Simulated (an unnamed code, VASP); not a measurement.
# As: VASP beside the unnamed code

Aim: how closely do two programs agree when they are given the same cell, functional and k mesh? The cell is taken from a series of runs on this material, whose earlier steps may have relaxed or scaled it; both programs get it as it stands.

Calculated with the unnamed code; plane waves, with VASP 6.6.1 beside it; zone-centre phonons at PBEsol.

## (1) Set-up

It takes space group I4_122 (No. 98, tetragonal). Conventional cell: a = 3.836 Å, b = 3.836 Å, c = 10.833 Å, α = 90.00°, β = 90.00°, γ = 90.00°. Nearest to As lie 6 As at 2.57 to 2.87 Å.

## (2) the unnamed code: zone-centre phonons, PBEsol

The unnamed code runs on its default PAW (the set named soft_2) files.

Second derivatives magnify differences that forces hide, and they need a tight electronic threshold.

input.yaml

```yaml
crystal:
  lattice:
    - [-1.9180993962, 1.9180993962, 5.4165865482]
    - [1.9180993962, -1.9180993962, 5.4165865482]
    - [1.9180993962, 1.9180993962, -5.4165865482]
  atoms:
    - { symbol: As, position: [0.875, 0.4026953633, 0.0276953633] }
    - { symbol: As, position: [0.375, 0.8473046367, 0.9723046367] }
    - { symbol: As, position: [0.1526953633, 0.625, 0.0276953633] }
    - { symbol: As, position: [0.5973046367, 0.125, 0.9723046367] }
kpoints:
  mp_grid: { grid: [14, 14, 14] }
hamiltonian:
  xc: pbesol
scf:
  occupations: { method: methfessel_paxton, width: 0.15 }
output:
  eigenvalues: true
phonons:
  method: dfpt
```

Started as:

```
> dft run input.yaml --threads 4 --pin off --max-ram 7168MiB --backend cpu --events-out ev --progress --plain --runs-dir out
```

Numbers of over 12 decimals in the logs are rounded to 6 here.

The log of the run:

```text
zone centre: on kpoints.mp_grid the ground state, and the responses unless they are solved on pairs of k-points, stand on 744 of the mesh's 2744 k-points, reduced under 2 symmetry operations, with k and −k counted as one. Each operation leaves every solved displacement unchanged or reverses it
Engine: dft, aarch64-unknown-linux-gnu
Pseudopotentials: kind: paw
Pseudopotential: As, paw, valence charge 15, recommended cutoff 420 eV (normal), As.paw
Functional definition: PBEsol
  exchange = pbesol_x
  correlation = pbesol_c
Crystal: 4 atoms, lattice volume = 79.713 Å³
Basis set: ecut = 420 eV, 1551 PW (Γ), exchange–correlation on 96×96×96 points (8 copies of the dense FFT grid, shifted against one another)
Bands: 36, of which v1, the nominal top of the filled ones, is band 30 counted from 1 (29 counted from 0)
Symmetry: 8 space group operations
k-points: 744 of 2744 (irreducible under 2 space group operations, time reversal used)
Non-local potential: As, projectors of the file, l = 0: 2, l = 1: 2, l = 2: 3, l = 3: 1
PAW form: soft (Blöchl's): semilocal exchange-correlation on the pseudo side does not see the compensation charge
PAW frozen core: As, regenerated for the run's functional, and the local potential with it (the file was generated under x = pbe(κ = 0.804, μ = 0.219515), c = pbe(β = 0.066725))
PAW one-centre angular grid: As, 590 points (default); XC on 64 Gauss nodes
Initial density: superposition of atomic densities (neutral atoms: chi_scale 0, normalization atom), corrected by the library's trained network
Initial wavefunctions: pseudopotential atomic-orbital guess
Functional: x = pbesol(κ = 0.804, μ = 0.123457), c = pbesol(β = 0.046)
SCF iter   1: F=—  HF=-19251.789748 eV  |F-HF|=—  |Δ(HF+E_count)|=         —  Δρ=1.76e-3  dr2=2.13e-3  ethr=1.77e-3  ⟨swp⟩=5.4  Hψ=98234  notcnv=0
preconditioner: auto → Kerker (q_TF=auto, 2.602 Å⁻¹)  [metal: Δε(μ)=0.012 eV  Ē_g=9.514 eV  σ=0.150 eV  W_gap=0.07  n_scr=32 (ndim 8)  ℏωp=18.6 eV  f_vac=0.002  D(μ)=1.52/eV (n_scr^D=10)]
SCF iter   2: F=—  HF=-19251.787791 eV  |F-HF|=—  |Δ(HF+E_count)|=   1.96e-3  S|Δr|=    0.00e0  Δρ=1.07e-3  dr2=8.65e-4  ethr=3.55e-6  ⟨swp⟩=2.0  Hψ=48774  notcnv=0
SCF iter   3: F=—  HF=-19251.787728 eV  |F-HF|=—  |Δ(HF+E_count)|=   6.28e-5  S|Δr|=    0.00e0  Δρ=4.97e-4  dr2=2.17e-4  ethr=1.44e-6  ⟨swp⟩=1.1  Hψ=25984  notcnv=0
SCF iter   4: F=—  HF=-19251.787706 eV  |F-HF|=—  |Δ(HF+E_count)|=   2.26e-5  S|Δr|=    0.00e0  Δρ=8.84e-5  dr2=5.42e-6  ethr=3.62e-7  ⟨swp⟩=2.0  Hψ=33394  notcnv=0
SCF iter   5: F=—  HF=-19251.787712 eV  |F-HF|=—  |Δ(HF+E_count)|=   6.30e-6  S|Δr|=    0.00e0  Δρ=1.47e-5  dr2=1.97e-7  ethr=9.03e-9  ⟨swp⟩=2.0  Hψ=33386  notcnv=0
SCF iter   6: F=—  HF=-19251.787712 eV  |F-HF|=—  |Δ(HF+E_count)|=   2.01e-8  S|Δr|=    0.00e0  Δρ=4.42e-6  dr2=1.72e-8  ethr=3.28e-10  ⟨swp⟩=2.0  Hψ=48236  notcnv=0
SCF iter   7: F=—  HF=-19251.787712 eV  |F-HF|=—  |Δ(HF+E_count)|=   5.85e-9  S|Δr|=    0.00e0  Δρ=9.94e-7  dr2=9.25e-10  ethr=2.86e-11  ⟨swp⟩=2.0  Hψ=48288  notcnv=0
SCF iter   8: F=—  HF=-19251.787712 eV  |F-HF|=—  |Δ(HF+E_count)|=  1.56e-10  S|Δr|=    0.00e0  Δρ=2.51e-7  dr2=6.33e-11  ethr=1.54e-12  ⟨swp⟩=2.0  Hψ=48272  notcnv=0
SCF iter   9: F=-19251.787712 eV  HF=-19251.787712 eV  |F-HF|=3.64e-12  |Δ(HF+E_count)|=  1.46e-11  S|Δr|=    0.00e0  Δρ=5.48e-8  dr2=2.05e-12  ethr=1.00e-12  ⟨swp⟩=7.6  Hψ=135493  notcnv=0
SCF 1 converged in 9 iterations: F = -19251.787712 eV  dr2 = 2.05e-12
  greatest PAW one-centre occupation: 0.999 electrons in one spin orbital (limit 2), on the As atom at site 3 (counted from 0), in its partial waves of l = 2
DFPT response loops at Γ: preconditioner auto → Kerker (q_TF=auto, 2.602 Å⁻¹) (partly filled bands, converged f_vac=0.000); β = 1.00, the filter's whole step (`scf.mixing.beta` (0.50) is not read by the response loops under this deck's `scf.mixing.preconditioner`; to damp them name `kerker` or `kerker_dos`, under which they read `scf.mixing.beta`, and type it under 1.00, their step now; both keys bind the ground state too); Broyden in place of MSR1
the response loops of the zone centre start from zero, take more passes and end by a threshold: the memory limit or budget leaves too little room for the subspace of the ground state's own states beside the solves, or none could be made (phonons.method)
SCF converged after 9 iterations
Stability not checked: this state was not tested for a lower state beside it, because cold or Methfessel-Paxton smearing, or corrected tetrahedra, fill the levels in a way that the test cannot read (fill_not_monotonic; see scf.lower_state_search)
Free energy (F): -19251.787712 eV
Harris-Foulkes:  -19251.787712 eV  (|F-HF|=3.64e-12)
Internal energy: -19251.788489 eV  (E = F + TS)
E sigma→0 (E₀):  -19251.787906 eV
Entropy (-TS):   0.000777 eV (0.194 meV/atom)
Fermi energy:    11.483234 eV
Step filling:    the computed levels leave a gap of 0.0000 eV = 0.0 smearing widths at the electron count; against every level under it full and every level over it empty, smearing changes F+E_penalty+E_count by +0.749 meV and its σ→0 estimate by +0.554 meV
--- Per-component energies (eV) ---
  E_band       = -874.717286
  E_kinetic    = 411.510910
  E_local      = -6271.482010  (includes V_loc(G=0)·N_el)
  E_nonlocal   = -2673.234183
  E_hartree    = 3524.714069
  E_xc         = -315.659062
  E_vxc        = -318.014713  (∫ρ·V_xc dr)
  E_paw        = -7170.204117  (= ΣΔE_a)
  E_vpaw       = 927.074576  (= ΣTr[D̂ρ^β])
  E_aug_tail   = 0.000031  (compensation charges beyond the density's cutoff)
  E_ewald      = -6761.299843
  E_core_change = 3.865715  (= ΣΔE_core)
  E_smearing   = 0.000777  (= −TS)
  E_closure    = 0.000000  (closes the sum)
  Σ components = -19251.787712   (vs F -19251.787712, Δ=0.00e0)
--- Band table (eV; the first three rows and the last of 744) ---
  k-point 0: bands = [... 26 lower, 8.0420, 8.2749, 8.3406, 14.3073, 14.3073, 14.4506, 14.4506, 15.4013, ... 2 higher]
  k-point 1: bands = [... 26 lower, 7.9484, 8.7100, 8.7540, 14.0567, 14.2302, 14.2477, 14.6083, 15.4888, ... 2 higher]
  k-point 2: bands = [... 26 lower, 7.4517, 9.9169, 9.9934, 12.3405, 13.7427, 13.7687, 14.7407, 15.5717, ... 2 higher]
  k-point 743: bands = [... 26 lower, 8.8648, 8.8648, 9.6805, 9.7339, 9.7339, 13.3978, 15.6918, 16.5474, ... 2 higher]
--- Phonons (Γ-DFPT): 3 representative perturbations + reference, on 744 of 2744 k-points (Σ response iterations 24) ---
  k mesh reduced under 2 symmetry operations, with k and −k counted as one. Each operation leaves every solved displacement unchanged or reverses it
  ASR residual: 4.115e-5 → 0.000e0 eV/Å²; symmetrization residual: 1.795e-6 eV/Å²
  ASR residual per site (eV/Å²): 4.12e-5 4.12e-5 4.12e-5 4.12e-5
  Γ frequencies (cm⁻¹): -68.17 -22.77 0.00 0.00 0.00 64.41 64.41 110.71 120.65 135.29 157.07 157.07
  non-analytic LO–TO correction: not included (Born effective charges unavailable; polar crystals: no LO–TO splitting at Γ)
```

Elapsed: 12 min, on 4 threads of Arm Neoverse V1, shared host; peak memory 5.3 GiB.

In the SCF lines HF is the Harris–Foulkes energy and dr2 the Hartree energy of the density residual, in eV; the loop may stop once dr2 is under the threshold and the program's other checks hold. Hψ counts applications of the Hamiltonian.

(Continued in part 2 of 2.)

[Lines on the potential files, build, host, timing and source positions are cut from VASP's logs without a mark.]

[Logs are printed without paths, hosts, clocks, repeated set-up lines and the standing remarks that a program may print on its own settings, such as how far it seeks lower states.]

[Hosts, paths, dates, database ids (printed as entryN), source tags and the programs' standing remarks are cut or masked in the printed files.]
